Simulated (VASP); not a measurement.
# LuSi2Os2 (I4/mmm) in VASP: single point with r2SCAN

Aim: the single point of LuSi2Os2 with r2SCAN.

All numbers are computed with VASP 6.6.1; they aren't measurements. Logs are shortened: lines on timing, memory, paths and dates and some standing lists are left out, and cuts for length are marked.

## 1. The cell of the first run

It takes space group I4/mmm (No. 139, tetragonal). Conventional cell: a = 4.171 Å, b = 4.171 Å, c = 9.693 Å, α = 90.00°, β = 90.00°, γ = 90.00°. Within 3.2 Å of Os (site symmetry -4m2) lie 4 Si at 2.41 Å and 4 Os at 2.95 Å and 4 Lu at 3.20 Å. Within 4.2 Å of Lu (site symmetry 4/mmm) lie 10 Si at 3.19 to 3.63 Å and 8 Os at 3.20 Å and 4 Lu at 4.17 Å. Si (site symmetry 4mm) has 4 Os at 2.41 Å and 1 Si at 2.42 Å and 4 Lu at 3.19 Å within 3.2 Å.

## 2. Single point, r2SCAN

POSCAR

```
LuSi2Os2
1.0
    0.0000000000      4.1712190000      0.0000000000
    4.1712190000      0.0000000000      0.0000000000
    2.0856100000      2.0856100000     -4.8465600000
Os Lu Si
2 1 2
Direct
    0.7500000000      0.2500000000      0.5000000000
    0.2500000000      0.7500000000      0.5000000000
    0.0000000000      0.0000000000      0.0000000000
    0.3750000000      0.3750000000      0.2500000000
    0.6250000000      0.6250000000      0.7500000000
```

INCAR.step1

```
  PREC = Accurate
  ENCUT = 520
  ISMEAR = -1
  SIGMA = 0.0775
  LREAL = F
  LASPH = T
  NELM = 80
  NBANDS = 32
  GGA = PE
  ALGO = Normal
  EDIFF = 1E-4
  LWAVE = T
  LCHARG = F
```

INCAR.step2

```
  PREC = Accurate
  ENCUT = 520
  EDIFF = 1E-6
  ISMEAR = -1
  SIGMA = 0.0775
  LREAL = F
  LASPH = T
  NELM = 80
  ALGO = Normal
  ISIF = 2
  LWAVE = F
  LCHARG = F
  METAGGA = R2SCAN
  LMIXTAU = T
  NBANDS = 32
  ISTART = 1
```

KPOINTS

```
regular mesh
0
Gamma
  9 9 9
```

Potentials or basis: VASP PAW PBE potentials, release 64 (Os, Lu, Si).

Launch:

```
$ cat potpaw_PBE.64/Os/POTCAR potpaw_PBE.64/Lu/POTCAR potpaw_PBE.64/Si/POTCAR > POTCAR
$ cp INCAR.step1 INCAR
$ mpirun -np 1 vasp_std > vasp.out
$ cp INCAR.step2 INCAR
$ mpirun -np 1 vasp_std > vasp.out
```

OUTCAR:

```text
PREC = Accurate
   ENCUT = 520
   EDIFF = 1E-6
   ISMEAR = -1
   LREAL = F
   LASPH = T
   NELM = 80
   ISIF = 2
   METAGGA = R2SCAN
   ISTART = 1

 ion  position               nearest neighbor table
   1  0.750  0.250  0.500-   4 2.41   5 2.41   5 2.41   4 2.41   2 2.95   2 2.95   2 2.95   2 2.95
                             3 3.20   3 3.20   3 3.20   3 3.20
   2  0.250  0.750  0.500-   4 2.41   5 2.41   5 2.41   4 2.41   1 2.95   1 2.95   1 2.95   1 2.95
                             3 3.20   3 3.20   3 3.20   3 3.20
   3  0.000  0.000  0.000-   5 3.19   4 3.19   5 3.19   4 3.19   4 3.19   5 3.19   5 3.19   4 3.19
                             1 3.20   2 3.20   2 3.20   1 3.20   2 3.20   1 3.20   2 3.20   1 3.20
   4  0.375  0.375  0.250-   2 2.41   1 2.41   1 2.41   2 2.41   5 2.42   3 3.19   3 3.19   3 3.19
                             3 3.19
   5  0.625  0.625  0.750-   2 2.41   1 2.41   1 2.41   2 2.41   4 2.42   3 3.19   3 3.19   3 3.19
                             3 3.19

  LATTYP: Found a body centered tetragonal cell.
 ALAT       =     4.1712190000
 C/A-ratio  =     2.3238098983

  Lattice vectors:

 A1 = (  -2.0856100000,   2.0856090000,   4.8465600000)
 A2 = (   2.0856090000,  -2.0856100000,   4.8465600000)
 A3 = (   2.0856100000,   2.0856100000,  -4.8465600000)

Analysis of symmetry for initial positions (statically):
=====================================================================
 Subroutine PRICEL returns:
 Original cell was already a primitive cell.

 Routine SETGRP: Setting up the symmetry group for a
 body centered tetragonal supercell.

 Subroutine GETGRP returns: Found 16 space group operations
 (whereof 16 operations were pure point group operations)
 out of a pool of 16 trial point group operations.

The static configuration has the point symmetry D_4h.

Analysis of symmetry for dynamics (positions and initial velocities):
=====================================================================
 Subroutine PRICEL returns:
 Original cell was already a primitive cell.

 Routine SETGRP: Setting up the symmetry group for a
 body centered tetragonal supercell.

 Subroutine GETGRP returns: Found 16 space group operations
 (whereof 16 operations were pure point group operations)
 out of a pool of 16 trial point group operations.

The dynamic configuration has the point symmetry D_4h.

 Subroutine INISYM returns: Found 16 space group operations
 (whereof 16 operations are pure point group operations),
 and found     1 'primitive' translations

----------------------------------------------------------------------------------------

                                     Primitive cell

  volume of cell :      84.3256

  direct lattice vectors                    reciprocal lattice vectors
     0.000000000  4.171219000  0.000000000     0.000000000  0.239738072  0.103165982
     4.171219000  0.000000000  0.000000000     0.239738072  0.000000000  0.103165982
     2.085610000  2.085610000 -4.846560000     0.000000000  0.000000000 -0.206331914

  length of vectors
     4.171219000  4.171219000  5.673507026     0.260993415  0.260993415  0.206331914

  position of ions in fractional coordinates (direct lattice)
     0.750000000  0.250000000  0.500000000
     0.250000000  0.750000000  0.500000000
     0.000000000  0.000000000  0.000000000
     0.375000000  0.375000000  0.250000000
     0.625000000  0.625000000  0.750000000

  ion indices of the primitive-cell ions
   primitive index   ion index
                 1           1
                 2           2
                 3           3
                 4           4
                 5           5

----------------------------------------------------------------------------------------

 KPOINTS: regular mesh

Automatic generation of k-mesh.
 Grid dimensions read from file:
 generate k-points for:    9    9    9

 Generating k-lattice:

  Cartesian coordinates                     Fractional coordinates (reciprocal lattice)
     0.000000000  0.026637564  0.011462887     0.111111111  0.000000000  0.000000000
     0.026637564  0.000000000  0.011462887     0.000000000  0.111111111  0.000000000
     0.000000000  0.000000000 -0.022925768     0.000000000  0.000000000  0.111111111

  Length of vectors
     0.028999268  0.028999268  0.022925768

  Shift w.r.t. Gamma in fractional coordinates (k-lattice)
     0.000000000  0.000000000  0.000000000

 Subroutine IBZKPT returns following result:
 ===========================================

 Found     75 irreducible k-points:

 Following reciprocal coordinates:
            Coordinates               Weight
  0.000000  0.000000  0.000000      1.000000
  0.111111  0.000000  0.000000      8.000000
  0.222222  0.000000 -0.000000      8.000000
  0.333333  0.000000 -0.000000      8.000000
  0.444444  0.000000 -0.000000      8.000000
  0.111111  0.111111  0.000000      8.000000
[... 16 lines left out ...]
 -0.333333  0.333333  0.000000      4.000000
  0.444444  0.444444 -0.000000      8.000000
 [... further k-points ...]
   k-points           NKPTS =     75   k-points in BZ     NKDIM =     75   number of bands    NBANDS=     32
   number of dos      NEDOS =    301   number of ions     NIONS =      5
   total plane-waves  NPLWV =  43008
   dimension x,y,z NGX =    32 NGY =   32 NGZ =   42
   dimension x,y,z NGXF=    64 NGYF=   64 NGZF=   84
   ions per type =               2   1   2
   NGX,Y,Z   is equivalent  to a cutoff of  12.75, 12.75, 12.31 a.u.
   NGXF,Y,Z  is equivalent  to a cutoff of  25.51, 25.51, 24.61 a.u.
 SYSTEM =  unknown system
   PREC   = accura    normal or accurate (medium, high low for compatibility)
   ISTART =      1    job   : 0-new  1-cont  2-samecut
   ICHARG =      0    charge: 1-file 2-atom 10-const
   ISPIN  =      1    spin polarized calculation?
   LNONCOLLINEAR =      F non collinear calculations
   LSORBIT =      F    spin-orbit coupling
   LASPH  =      T    aspherical Exc in radial PAW
   ENCUT  =  520.0 eV  38.22 Ry    6.18 a.u.   7.76  7.76 10.55*2*pi/ulx,y,z
   NELM   =     80;   NELMIN=  2; NELMDL=  0     # of ELM steps
   EDIFF  = 0.1E-05   stopping-criterion for ELM
   LREAL  =      F    real-space projection
   EDIFFG = 0.1E-04   stopping-criterion for IOM
   NSW    =      0    number of steps for IOM
   IBRION =     -1    ionic relax: 0-MD 1-quasi-New 2-CG
   NFREE  =      0    steps in history (QN), initial steepest desc. (CG)
   ISIF   =      2    stress and relaxation
   ISYM   =      2    0-nonsym 1-usesym 2-fastsym
   POTIM  = 0.5000    time-step for ionic-motion
   TEBEG  =    0.0;   TEEND  =   0.0 temperature during run
   PSTRESS=    0.0 pullay stress
   NELECT =      49.0000    total number of electrons
   NUPDOWN=      -1.0000    fix difference up-down
   EMIN   =  10.00;   EMAX   =-10.00  energy-range for DOS
   EFERMI =   0.00;   METHOD = LEGACY
   ISMEAR =    -1;   SIGMA  =   0.08  broadening in eV -4-tet -1-fermi 0-gaus
   EFERMI_NEDOS =   21; number of points for ismear=-14 and -15
   IALGO  =     38    algorithm
   IMIX   =      4    mixing-type and parameters
     AMIX     =   0.40;   BMIX     =  1.00
     AMIX_MAG =   1.60;   BMIX_MAG =  1.00
  volume/ion in A,a.u.               =      16.87       113.81
  Fermi-wavevector in a.u.,A,eV,Ry     =   1.366114  2.581581 25.392117  1.866268
  Thomas-Fermi vector in A             =   2.492283
   LORBIT       =      0    0 simple, 1 ext, 2 COOP (PROOUT), +10 PAW based schemes
   METAGGA = R2SCAN    functional components
   LHFCALC =     F    Hartree Fock is set to
   AEXX    =    0.0000 exact exchange contribution
   IVDW    =     0    specifies the selected vdW correction
   LEPSILON=     F    determine dielectric tensor
   LRPA    =     F    only Hartree local field effects (RPA)
 non-spin polarized calculation
  energy-cutoff  :      520.00
  volume of cell :       84.33
 maximum number of plane-waves:      2287
   NGX = 15   NGY = 15   NGZ = 21

 number of electron      49.0000004 magnetization

 Free energy of the ion-electron system (eV)
  ---------------------------------------------------
  ext. energy  EPLUGINS =         0.00000000
  ---------------------------------------------------
  free energy    TOTEN  =      -165.33409351 eV

  energy without entropy =     -165.27504818  energy(sigma->0) =     -165.30457085

 E-fermi :   6.6975     XC(G=0): -12.9387

 val. band max:        6.6928266575   @ k =  -0.1111  -0.1111   0.3333
 cond. band min:       6.7058261969   @ k =   0.2222   0.1111  -0.0000
 fundamental gap:      0.0129995394
 Fermi energy:         6.6974977749

 k-point     1 :       0.0000    0.0000    0.0000
  band No.  band energies     occupation
      1     -51.2612      2.00000
      2     -21.2996      2.00000
      3     -21.2995      2.00000
      4     -21.1501      2.00000
      5      -5.1139      2.00000
      6      -1.3788      2.00000
[... 24 lines left out ...]
     31      11.1135      0.00000
     32      11.2791      0.00000

 k-point     2 :       0.1111    0.0000    0.0000
  band No.  band energies     occupation
      1     -51.2611      2.00000
      2     -21.3044      2.00000
      3     -21.2990      2.00000
      4     -21.1501      2.00000
      5      -4.9710      2.00000
      6      -1.3881      2.00000
[... 24 lines left out ...]
     31      11.3557      0.00000
     32      11.9069      0.00000

 k-point     3 :       0.2222    0.0000   -0.0000
  band No.  band energies     occupation
      1     -51.2609      2.00000
      2     -21.3166      2.00000
      3     -21.2975      2.00000
      4     -21.1499      2.00000
      5      -4.5657      2.00000
      6      -1.4345      2.00000
[... 24 lines left out ...]
     31      12.3715      0.00000
     32      12.4083      0.00000

 k-point     4 :       0.3333    0.0000   -0.0000
  band No.  band energies     occupation
      1     -51.2607      2.00000
      2     -21.3304      2.00000
      3     -21.2959      2.00000
      4     -21.1498      2.00000
      5      -3.9804      2.00000
      6      -1.5842      2.00000
[... 654 lines left out ...]
     31      11.7486      0.00000
     32      12.1425      0.00000

 k-point    23 :      -0.3333    0.3333    0.0000
  band No.  band energies     occupation
      1     -51.2602      2.00000
      2     -21.3279      2.00000
      3     -21.3237      2.00000
      4     -21.1464      2.00000
      5      -3.4693      2.00000
      6      -0.7933      2.00000
[... 24 lines left out ...]
     31      11.8522      0.00000
     32      12.5050      0.00000

 k-point    24 :       0.4444    0.4444   -0.0000
  band No.  band energies     occupation
      1     -51.2599      2.00000
      2     -21.3346      2.00000
      3     -21.3311      2.00000
      4     -21.1457      2.00000
      5      -2.9517      2.00000
      6      -0.9009      2.00000
[... 24 lines left out ...]
     31      11.7051      0.00000
     32      11.7891      0.00000

 [... further k-points ...]
[... 5 lines left out ...]
  --------------------------------------------------------------------------------------
  -------------------------------------------------------------------------------------
  Total       -3.4979361     -3.4979361     -3.8025778     -0.0000000      0.0000004      0.0000004
  in kB      -66.4603887    -66.4603887    -72.2485456     -0.0000000      0.0000075      0.0000075
  external PRESSURE =     -68.3897744 kB  Pullay stress =       0.0000000 kB

 VOLUME and BASIS-vectors are now :
 -----------------------------------------------------------------------------
  energy-cutoff  :      520.00
  volume of cell :       84.33
      direct lattice vectors                 reciprocal lattice vectors
     0.000000000  4.171219000  0.000000000     0.000000000  0.239738072  0.103165982
     4.171219000  0.000000000  0.000000000     0.239738072  0.000000000  0.103165982
     2.085610000  2.085610000 -4.846560000     0.000000000  0.000000000 -0.206331914

 POSITION                                       TOTAL-FORCE (eV/Angst)
 -----------------------------------------------------------------------------------
      2.08561      4.17122     -2.42328        -0.000000     -0.000000      0.000000
      4.17122      2.08561     -2.42328         0.000000      0.000000      0.000000
      0.00000      0.00000      0.00000         0.000000     -0.000000      0.000000
      2.08561      2.08561     -1.21164         0.000000      0.000000     -0.620815
      4.17122      4.17122     -3.63492        -0.000000     -0.000000      0.620815
 -----------------------------------------------------------------------------------
    total drift:                                0.000000     -0.000000     -0.000000

  FREE ENERGIE OF THE ION-ELECTRON SYSTEM (eV)
  ---------------------------------------------------
  free  energy   TOTEN  =      -165.3340935139 eV

  energy  without entropy=     -165.2750481835  energy(sigma->0) =     -165.30457085
```

Run time: 10 min. Hardware: 1 thread of Intel Xeon Platinum 8259CL at 2.50GHz (Skylake/Cascade Lake), shared host; peak memory 0.37 GiB.

What came out:

```yaml
Free_energy: -165.3341 eV
Pressure: -6.8 GPa
Largest_force: 0.621 eV/Å
Band_gap_on_the_k_mesh: zero (an odd number of electrons rules out a gap without spin polarisation)
```

Forces on the atoms (eV/Å):
```
Os   0.000  0.000  0.000
Os   0.000  0.000  0.000
Lu   0.000  0.000  0.000
Si   0.000  0.000 -0.621
Si   0.000  0.000  0.621
```

Levels at points of the mesh, in eV from the Fermi level:
```
           k point  band 20  band 21  band 22  band 23  band 24  band 25  band 26  band 27  band 28  band 29
(0.00, 0.00, 0.00)    -1.91    -1.10    -1.07    -0.28    -0.28    -0.07     0.46     2.52     3.39     3.39
```

Caveat: the cell stands under tension; the PAW data sets were made with another functional, which shifts forces and pressure a little; spin-orbit coupling is left out, which moves the levels of the heavy elements.
